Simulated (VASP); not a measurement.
# Zn27S26 (a cell with a defect) in VASP: further runs

The runs below take Zn27S26 (a cell with a defect) through single point, with PBE.

Program: VASP 6.6.1. These are calculated values, not measurements. Logs are shortened: lines on timing, memory, paths and dates and some standing lists are left out, and cuts for length are marked.

## 1. The cell of the first run

The cell holds a defect, 53 atoms: a = 11.548 Å, b = 11.548 Å, c = 11.548 Å, α = 60.00°, β = 60.00°, γ = 60.00°.

## 2. Single point, PBE

File INCAR:

```
SYSTEM = Zn27S26
PREC = Accurate ; ENCUT = 400
EDIFF = 1E-6 ; ISMEAR = -1
SIGMA = 0.01 ; LREAL = Auto
LASPH = .True. ; NELM = 120
ALGO = Normal ; ISIF = 2
LWAVE = .False. ; LCHARG = .False.
GGA = PE ; NBANDS = 272
GGA_COMPAT = .False.
```

File KPOINTS:

```
Automatic mesh
0
Gamma
  1 1 1
  0.25 0.25 0.25
```

File POSCAR:

```
Zn27S26
1.0
    0.0000000000      8.1654911300      8.1654911300
    8.1654911300      0.0000000000      8.1654911300
    8.1654911300      8.1654911300      0.0000000000
Zn S
27 26
Direct
   -0.0006746367     -0.0002438135      0.0001288132
    0.0007000982     -0.0023289004      0.3339794713
   -0.0024645265     -0.0023056876      0.6665070394
    0.0007321024      0.3335484271     -0.0018622073
   -0.0013777113      0.3314314869      0.3318196027
   -0.0008937594      0.3319441125      0.6645909236
   -0.0024740370      0.6661459531     -0.0019126189
   -0.0008865742      0.6642091811      0.3323641107
    0.0402643319      0.6482771272      0.6488424940
    0.3322793586      0.0012940972      0.0015615083
    0.3332768867     -0.0023670671      0.3307792794
    0.3341306752      0.0046954304      0.6674086233
    0.3332733951      0.3303632944     -0.0019528333
    0.3313545153      0.3318739742      0.3323776050
    0.3152145871      0.3737715650      0.6484683433
    0.3341547783      0.6670035559      0.0050174390
    0.3155805261      0.6482533399      0.3735041391
    0.3458613387      0.6786843741      0.6790467866
    0.6666071160     -0.0004860594     -0.0001430867
    0.6668516078     -0.0002450150      0.3326033416
    0.6683080054      0.0013171952      0.6655598650
    0.6669000235      0.3321976543      0.0001236043
    0.6648759944      0.3335515756      0.3339882582
    0.6648409790      0.3304112691      0.6664720880
    0.6683370798      0.6652058600      0.0016203344
    0.6648711143      0.6661358167      0.3307539981
    0.6717598557      0.6670637707      0.6674439252
    0.2492057470      0.2482896606      0.2485576425
    0.2488902073      0.2544682875      0.5821617160
    0.2507632406      0.2558749762      0.9070434945
    0.2489008954      0.5818692043      0.2546006018
    0.2499453024      0.5828992364      0.9200914649
    0.2507634180      0.9068970841      0.2560012519
    0.2499127217      0.9199354347      0.5831026312
    0.2501480550      0.9174929347      0.9176302856
    0.5822813751      0.2498373142      0.2500392161
    0.5738628500      0.2558422641      0.5839774616
    0.5832556670      0.2500063175      0.9164660102
    0.5739911260      0.5837485573      0.2560201682
    0.5869789915      0.5828824064      0.5830999387
    0.5844238191      0.5831893044      0.9176993926
    0.5832537147      0.9162600565      0.2502303525
    0.5844302650      0.9174858922      0.5833854764
    0.5837108197      0.9167753745      0.9169409806
    0.9156564322      0.2486188566      0.2488867140
    0.9153422281      0.2483091264      0.5824197507
    0.9167867064      0.2498379851      0.9155295208
    0.9153612217      0.5821857959      0.2485504271
    0.9213336373      0.5819110808      0.5821544193
    0.9227645881      0.5837482685      0.9072401312
    0.9167821112      0.9153120806      0.2500185232
    0.9228253560      0.9068681178      0.5840034316
    0.9169949331      0.9162735628      0.9164749580
```

Potentials or basis: VASP PAW PBE potentials, release 64 (Zn, S).

Run with:

```sh
$ cat potpaw_PBE.64/Zn/POTCAR potpaw_PBE.64/S/POTCAR > POTCAR
$ mpirun -np 1 vasp_std > vasp.out
```

OUTCAR:

```text
SYSTEM = Zn27S26
   PREC = Accurate
   ENCUT = 400
   EDIFF = 1E-6
   ISMEAR = -1
   LREAL = Auto
   LASPH = .True.
   NELM = 120
   ISIF = 2
   GGA = PE

 ion  position               nearest neighbor table
   1  0.999  1.000  0.000-  53 2.35  51 2.36  47 2.36  35 2.37
   2  0.001  0.998  0.334-  52 2.36  33 2.36  51 2.36  45 2.37
   3  0.998  0.998  0.667-  52 2.34  53 2.36  46 2.36  34 2.38
   4  0.001  0.334  0.998-  30 2.36  47 2.36  50 2.36  45 2.36
   5  0.999  0.331  0.332-  45 2.35  28 2.36  46 2.36  48 2.36
   6  0.999  0.332  0.665-  46 2.35  29 2.36  49 2.36  47 2.37
   7  0.998  0.666  0.998-  50 2.34  53 2.36  48 2.36  32 2.38
   8  0.999  0.664  0.332-  48 2.35  31 2.36  49 2.36  51 2.37
   9  0.040  0.648  0.649-  49 2.40  50 2.46  52 2.46
  10  0.332  0.001  0.002-  35 2.36  44 2.37  33 2.40  30 2.40
  11  0.333  0.998  0.331-  33 2.34  42 2.36  28 2.36  34 2.38
  12  0.334  0.005  0.667-  29 2.36  35 2.36  43 2.36  34 2.39
  13  0.333  0.330  0.998-  30 2.34  38 2.36  28 2.36  32 2.38
  14  0.331  0.332  0.332-  28 2.35  29 2.36  31 2.36  36 2.37
  15  0.315  0.374  0.648-  29 2.40  30 2.46  37 2.46
  16  0.334  0.667  0.005-  31 2.35  41 2.36  35 2.36  32 2.39
  17  0.316  0.648  0.374-  31 2.40  39 2.46  33 2.46
  18  0.346  0.679  0.679-  32 2.29  40 2.29  34 2.30
  19  0.667  1.000  1.000-  44 2.34  42 2.36  53 2.36  38 2.36
  20  0.667  1.000  0.333-  42 2.35  51 2.36  36 2.36  43 2.36
  21  0.668  0.001  0.666-  43 2.36  44 2.37  52 2.40  37 2.40
  22  0.667  0.332  0.000-  38 2.35  47 2.36  36 2.36  41 2.37
  23  0.665  0.334  0.334-  37 2.36  36 2.36  39 2.36  45 2.36
  24  0.665  0.330  0.666-  37 2.34  38 2.36  46 2.36  40 2.38
[... 27 lines left out ...]
  52  0.923  0.907  0.584-   3 2.34   2 2.36  21 2.40   9 2.46
  53  0.917  0.916  0.916-   1 2.35   3 2.36   7 2.36  19 2.36

  LATTYP: Found a face centered cubic cell.
 ALAT       =    16.3309822600

  Lattice vectors:

 A1 = (   0.0000000000,   8.1654911300,   8.1654911300)
 A2 = (   8.1654911300,   0.0000000000,   8.1654911300)
 A3 = (   8.1654911300,   8.1654911300,   0.0000000000)

Analysis of symmetry for initial positions (statically):
=====================================================================
 Subroutine PRICEL returns:
 Original cell was already a primitive cell.

 Routine SETGRP: Setting up the symmetry group for a
 face centered cubic supercell.

 Subroutine GETGRP returns: Found  1 space group operations
 (whereof  1 operations were pure point group operations)
 out of a pool of 48 trial point group operations.

The static configuration has the point symmetry C_1 .

Analysis of symmetry for dynamics (positions and initial velocities):
=====================================================================
 Subroutine PRICEL returns:
 Original cell was already a primitive cell.

 Routine SETGRP: Setting up the symmetry group for a
 face centered cubic supercell.

 Subroutine GETGRP returns: Found  1 space group operations
 (whereof  1 operations were pure point group operations)
 out of a pool of 48 trial point group operations.

The dynamic configuration has the point symmetry C_1 .

 Subroutine INISYM returns: Found  1 space group operations
 (whereof  1 operations are pure point group operations),
 and found     1 'primitive' translations

----------------------------------------------------------------------------------------

                                     Primitive cell

  volume of cell :    1088.8722

  direct lattice vectors                    reciprocal lattice vectors
     0.000000000  8.165491130  8.165491130    -0.061233304  0.061233304  0.061233304
     8.165491130  0.000000000  8.165491130     0.061233304 -0.061233304  0.061233304
     8.165491130  8.165491130  0.000000000     0.061233304  0.061233304 -0.061233304

  length of vectors
    11.547748299 11.547748299 11.547748299     0.106059194  0.106059194  0.106059194

  position of ions in fractional coordinates (direct lattice)
     0.999325363  0.999756187  0.000128813
     0.000700098  0.997671100  0.333979471
     0.997535474  0.997694312  0.666507039
     0.000732102  0.333548427  0.998137793
     0.998622289  0.331431487  0.331819603
     0.999106241  0.331944112  0.664590924
[... 45 lines left out ...]
     0.922825356  0.906868118  0.584003432
     0.916994933  0.916273563  0.916474958

  ion indices of the primitive-cell ions
   primitive index   ion index
                 1           1
                 2           2
                 3           3
                 4           4
                 5           5
                 6           6
[... 45 lines left out ...]
                52          52
                53          53

----------------------------------------------------------------------------------------

 KPOINTS: Automatic mesh

Automatic generation of k-mesh.
 Grid dimensions read from file:
 generate k-points for:    1    1    1

 Generating k-lattice:

[... 51 lines left out ...]
   NELECT =     480.0000    total number of electrons
   NUPDOWN=      -1.0000    fix difference up-down
   EMIN   =  10.00;   EMAX   =-10.00  energy-range for DOS
   EFERMI =   0.00;   METHOD = LEGACY
   ISMEAR =    -1;   SIGMA  =   0.01  broadening in eV -4-tet -1-fermi 0-gaus
   EFERMI_NEDOS =   21; number of points for ismear=-14 and -15
   IALGO  =     38    algorithm
   IMIX   =      4    mixing-type and parameters
     AMIX     =   0.40;   BMIX     =  1.00
     AMIX_MAG =   1.60;   BMIX_MAG =  1.00
  volume/ion in A,a.u.               =      20.54       138.64
  Fermi-wavevector in a.u.,A,eV,Ry     =   1.245938  2.354481 21.121144  1.552360
  Thomas-Fermi vector in A             =   2.380137
   LORBIT       =      0    0 simple, 1 ext, 2 COOP (PROOUT), +10 PAW based schemes
   GGA     = PE    functional components
   LHFCALC =     F    Hartree Fock is set to
   AEXX    =    0.0000 exact exchange contribution
   IVDW    =     0    specifies the selected vdW correction
   LEPSILON=     F    determine dielectric tensor
   LRPA    =     F    only Hartree local field effects (RPA)
 non-spin polarized calculation
  energy-cutoff  :      400.00
  volume of cell :     1088.87
 maximum number of plane-waves:     19789
 NGX is ok and might be reduce to    80
   NGX = 37   NGY = 37   NGZ = 37

 number of electron     480.0000030 magnetization

 Free energy of the ion-electron system (eV)
  ---------------------------------------------------
  ext. energy  EPLUGINS =         0.00000000
  ---------------------------------------------------
  free energy    TOTEN  =      -175.17137505 eV

  energy without entropy =     -175.17137505  energy(sigma->0) =     -175.17137505

 E-fermi :   2.0159     XC(G=0):  -9.4447

 val. band max:        1.7663214185   @ k =   0.0000   0.2500   0.0000
 cond. band min:       4.2102537544   @ k =   0.0000   0.0000  -0.2500
 fundamental gap:      2.4439323359
 Fermi energy:         2.0159273478

 k-point     1 :       0.2500    0.2500    0.2500
  band No.  band energies     occupation
      1     -11.1100      2.00000
      2     -10.7535      2.00000
      3     -10.5939      2.00000
      4     -10.5938      2.00000
      5     -10.5779      2.00000
      6     -10.4979      2.00000
[... 244 lines left out ...]
    251       5.6254      0.00000
    252       5.6259      0.00000

 k-point     2 :       0.2500    0.0000    0.0000
  band No.  band energies     occupation
      1     -11.1061      2.00000
      2     -10.7703      2.00000
      3     -10.6190      2.00000
      4     -10.6002      2.00000
      5     -10.5556      2.00000
      6     -10.4720      2.00000
[... 244 lines left out ...]
    251       5.6181      0.00000
    252       5.6691      0.00000

 k-point     3 :       0.0000    0.0000   -0.2500
  band No.  band energies     occupation
      1     -11.1061      2.00000
      2     -10.7703      2.00000
      3     -10.6191      2.00000
      4     -10.6002      2.00000
      5     -10.5556      2.00000
      6     -10.4721      2.00000
[... 244 lines left out ...]
    251       5.6179      0.00000
    252       5.6694      0.00000

 k-point     4 :       0.0000    0.2500    0.0000
  band No.  band energies     occupation
      1     -11.1061      2.00000
      2     -10.7704      2.00000
      3     -10.6190      2.00000
      4     -10.6000      2.00000
      5     -10.5555      2.00000
      6     -10.4719      2.00000
[... 244 lines left out ...]
    251       5.6174      0.00000
    252       5.6695      0.00000
 [bands above 252 left out]

------------------------ aborting loop because EDIFF is reached ----------------------------------------

  FORCE on cell =-STRESS in cart. coord.  units (eV):
  Direction    XX          YY          ZZ          XY          YZ          ZX
  --------------------------------------------------------------------------------------
  -------------------------------------------------------------------------------------
  Total       -3.3097725     -3.3161242     -3.3045255      2.2681408      2.2426024      2.0875639
  in kB       -4.8700317     -4.8793777     -4.8623113      3.3373646      3.2997872      3.0716620
  external PRESSURE =      -4.8705736 kB  Pullay stress =       0.0000000 kB

 VOLUME and BASIS-vectors are now :
 -----------------------------------------------------------------------------
  energy-cutoff  :      400.00
  volume of cell :     1088.87
      direct lattice vectors                 reciprocal lattice vectors
     0.000000000  8.165491130  8.165491130    -0.061233304  0.061233304  0.061233304
     8.165491130  0.000000000  8.165491130     0.061233304 -0.061233304  0.061233304
     8.165491130  8.165491130  0.000000000     0.061233304  0.061233304 -0.061233304

 POSITION                                       TOTAL-FORCE (eV/Angst)
 -----------------------------------------------------------------------------------
      8.16455      8.16103     16.32348         0.026910      0.023694      0.033521
     10.87358      2.73282      8.15219         0.033776      0.028622      0.033241
     13.58902     13.58772     16.29203         0.021724      0.016128      0.021897
     10.87387      8.15626      2.72956         0.032966      0.025610      0.036062
      5.41577     10.86371     10.86054         0.022814      0.016840      0.022285
      8.13720     13.58490     10.86868         0.029528      0.024184      0.016397
[... 45 lines left out ...]
     12.17370     12.30400     14.94035        -0.015114     -0.006911     -0.014795
     14.96529     14.97118     14.96954        -0.030048     -0.023104     -0.030827
 -----------------------------------------------------------------------------------
    total drift:                                0.016107      0.007495      0.008183

  FREE ENERGIE OF THE ION-ELECTRON SYSTEM (eV)
  ---------------------------------------------------
  free  energy   TOTEN  =      -175.1713750502 eV

  energy  without entropy=     -175.1713750502  energy(sigma->0) =     -175.17137505
```

It took 61 min on 1 thread of Intel Xeon Platinum 8488C (Sapphire Rapids), shared host; peak memory 1.2 GiB.

What came out:

| Property | Result |
| --- | --- |
| Free energy | -175.1714 eV |
| Pressure | -0.5 GPa |
| Largest force | 0.088 eV/Å |
| Band gap on the k mesh | 2.44 eV |

Forces in eV/Å, atoms in the order of the input:
```
Zn   0.027  0.024  0.034
Zn   0.034  0.029  0.033
Zn   0.022  0.016  0.022
Zn   0.033  0.026  0.036
Zn   0.023  0.017  0.022
Zn   0.030  0.024  0.016
Zn   0.024  0.017  0.024
Zn   0.029  0.008  0.031
Zn   0.010  0.028  0.033
Zn   0.014  0.026  0.032
Zn   0.021  0.015  0.026
Zn   0.026  0.011  0.029
Zn   0.021  0.019  0.021
Zn   0.012  0.022  0.031
Zn   0.034  0.010  0.033
Zn   0.028  0.019  0.021
Zn   0.035  0.029  0.009
Zn  -0.050 -0.057 -0.045
Zn   0.027  0.020  0.027
Zn   0.032  0.023  0.029
Zn   0.026  0.026  0.017
Zn   0.033  0.019  0.029
Zn   0.035  0.026  0.032
Zn   0.020  0.016  0.019
Zn   0.029  0.010  0.033
Zn   0.022  0.016  0.023
Zn   0.018  0.019  0.026
S   -0.029 -0.022 -0.027
S   -0.026 -0.027 -0.025
S   -0.014 -0.013 -0.011
S   -0.022 -0.014 -0.032
S   -0.005 -0.002 -0.034
S   -0.014 -0.005 -0.019
S   -0.009 -0.021 -0.011
S   -0.029 -0.023 -0.036
S   -0.030 -0.025 -0.033
S   -0.007 -0.014 -0.014
S   -0.029 -0.023 -0.029
S   -0.011 -0.010 -0.020
S   -0.026 -0.004 -0.008
S   -0.034 -0.023 -0.033
S   -0.031 -0.024 -0.030
S   -0.032 -0.026 -0.031
S   -0.028 -0.021 -0.030
S   -0.024 -0.016 -0.025
S   -0.027 -0.022 -0.027
S   -0.033 -0.025 -0.029
S   -0.027 -0.020 -0.027
S   -0.032 -0.014 -0.021
S   -0.020 -0.010 -0.011
S   -0.032 -0.021 -0.034
S   -0.015 -0.007 -0.015
S   -0.030 -0.023 -0.031
```

Caveat: the k points lie up to 0.67 Å⁻¹ apart.

## 3. Single point, PBE

File INCAR:

```
PREC = Accurate
ENCUT = 400
EDIFF = 1E-6
ISMEAR = -1
SIGMA = 0.01
LREAL = Auto
LASPH = True
NELM = 120
ALGO = Normal
ISIF = 2
LWAVE = False
LCHARG = False
GGA = PE
NBANDS = 272
GGA_COMPAT = False
```

KPOINTS is that of step 2.

File POSCAR:

```
Zn27S26
1.0
    0.0000000000      8.1654911300      8.1654911300
    8.1654911300      0.0000000000      8.1654911300
    8.1654911300      8.1654911300      0.0000000000
Zn S
27 26
Direct
    0.0003613178      0.0012219674     -0.0020186972
   -0.0016639579     -0.0008512295      0.3316674219
   -0.0013130406     -0.0003169566      0.6644284971
   -0.0027547313      0.3339326519     -0.0020753606
   -0.0011945814      0.3319805276      0.3321693952
    0.0394759703      0.3158874481      0.6489170988
   -0.0010186561      0.6674805427     -0.0000635945
    0.0005616129      0.6651567069      0.3338668775
   -0.0027299087      0.6654186677      0.6664713499
    0.3329935942     -0.0019314061     -0.0022566896
    0.3311039835     -0.0003334848      0.3320014475
    0.3150768184      0.0413776223      0.6482978291
    0.3338075559      0.3347301345      0.0046951098
    0.3156517128      0.3158701740      0.3727468650
    0.3455596140      0.3466441769      0.6788523993
    0.3318508449      0.6689936677      0.0014932839
    0.3330700593      0.6654259177      0.3306345458
    0.3338313480      0.6727301389      0.6671273771
    0.6665423575      0.0000121885     -0.0001512425
    0.6647389891      0.0012671622      0.3335952470
    0.6644477105     -0.0019581669      0.6662975339
    0.6680996193      0.3329360351      0.0013422532
    0.6646422124      0.3340053882      0.3304828450
    0.6713682395      0.3346867713      0.6671336436
    0.6661680129      0.6672614166     -0.0004638394
    0.6666145966      0.6675309153      0.3322766051
    0.6681843181      0.6689334354      0.6651664676
    0.2486812642      0.2495219773      0.2542996645
    0.2496753893      0.5877081191      0.5830001415
    0.2496263279      0.2505529445      0.9198578821
    0.2507156953      0.5743629811      0.2559552991
    0.2498367248      0.5851375325      0.9175051797
    0.2490090010      0.9159067060      0.2483179673
    0.2485475736      0.9222932076      0.5818634756
    0.2504028777      0.9235877158      0.9068332610
    0.5737930923      0.2514338422      0.2558102039
    0.5865476796      0.2505563129      0.5829097461
    0.5841717469      0.2508520598      0.9174850821
    0.5830391397      0.5839424862      0.2499797765
    0.5841982925      0.5851056617      0.5831322515
    0.5833563552      0.5844430910      0.9166726959
    0.5821148656      0.9174815350      0.2498057449
    0.5735619103      0.9235702742      0.5836719466
    0.5829566238      0.9176567157      0.9162626185
    0.9151593137      0.2498723018      0.2484258736
    0.9209888308      0.2495235727      0.5820115754
    0.9225645603      0.2513910294      0.9070687130
    0.9165904565      0.5829086061      0.2499171446
    0.9226428493      0.5743974516      0.5840072026
    0.9166317789      0.5838971457      0.9164249397
    0.9156020795      0.9159852971      0.2488767143
    0.9150132269      0.9158960026      0.5823283343
    0.9165055236      0.9174476912      0.9154260365
```

Potentials or basis: VASP PAW PBE potentials, release 64 (Zn, S).

Run with:

```sh
$ cat potpaw_PBE.64/Zn/POTCAR potpaw_PBE.64/S/POTCAR > POTCAR
$ mpirun -np 1 vasp_std > vasp.out
```

It took 50 min on 1 thread of Intel Xeon Platinum 8488C (Sapphire Rapids), shared host; peak memory 1.2 GiB.

Results (log left out):

- Free energy: -175.1703 eV
- Pressure: -0.5 GPa
- Largest force: 0.096 eV/Å
- Band gap on the k mesh: 2.44 eV

Forces on the atoms (eV/Å):
```
Zn   0.033  0.034  0.036
Zn   0.020  0.020  0.022
Zn   0.025  0.031  0.014
Zn   0.018  0.017  0.019
Zn   0.028  0.014  0.030
Zn   0.006  0.037  0.044
Zn   0.024  0.031  0.030
Zn   0.031  0.040  0.032
Zn   0.013  0.017  0.016
Zn   0.021  0.018  0.018
Zn   0.015  0.031  0.027
Zn   0.037 -0.002  0.034
Zn   0.026  0.023  0.023
Zn   0.046  0.037  0.003
Zn  -0.054 -0.057 -0.055
Zn   0.013  0.027  0.033
Zn   0.015  0.017  0.015
Zn   0.023  0.018  0.024
Zn   0.028  0.025  0.027
Zn   0.038  0.032  0.030
Zn   0.020  0.015  0.021
Zn   0.029  0.011  0.031
Zn   0.019  0.018  0.015
Zn   0.022  0.023  0.028
Zn   0.026  0.029  0.025
Zn   0.030  0.030  0.025
Zn   0.033  0.027  0.015
S   -0.021 -0.022 -0.033
S   -0.005 -0.030 -0.007
S   -0.003 -0.001 -0.029
S   -0.009 -0.016 -0.016
S   -0.029 -0.030 -0.031
S   -0.022 -0.028 -0.022
S   -0.024 -0.028 -0.024
S   -0.016 -0.007 -0.014
S   -0.021 -0.007 -0.011
S   -0.032  0.000 -0.003
S   -0.032 -0.030 -0.032
S   -0.027 -0.027 -0.024
S   -0.030 -0.029 -0.029
S   -0.027 -0.023 -0.026
S   -0.028 -0.033 -0.032
S   -0.015 -0.007 -0.015
S   -0.026 -0.025 -0.026
S   -0.031 -0.025 -0.032
S   -0.033 -0.023 -0.023
S   -0.010 -0.009 -0.021
S   -0.031 -0.028 -0.030
S   -0.017 -0.014 -0.010
S   -0.026 -0.028 -0.027
S   -0.019 -0.033 -0.018
S   -0.022 -0.027 -0.021
S   -0.032 -0.034 -0.028
```

Stress tensor (GPa, compression positive):
```
-0.48  0.33  0.32
 0.33 -0.48  0.33
 0.32  0.33 -0.48
```

Levels at points of the mesh, in eV from the valence-band top:
```csv
k point,band 237,band 238,band 239,band 240,band 241,band 242,band 243,band 244
"(0.25, 0.25, 0.25)",-0.48,-0.12,-0.12,-0.06,2.55,2.97,3.06,3.07
```

Caveat: the k points lie up to 0.67 Å⁻¹ apart.
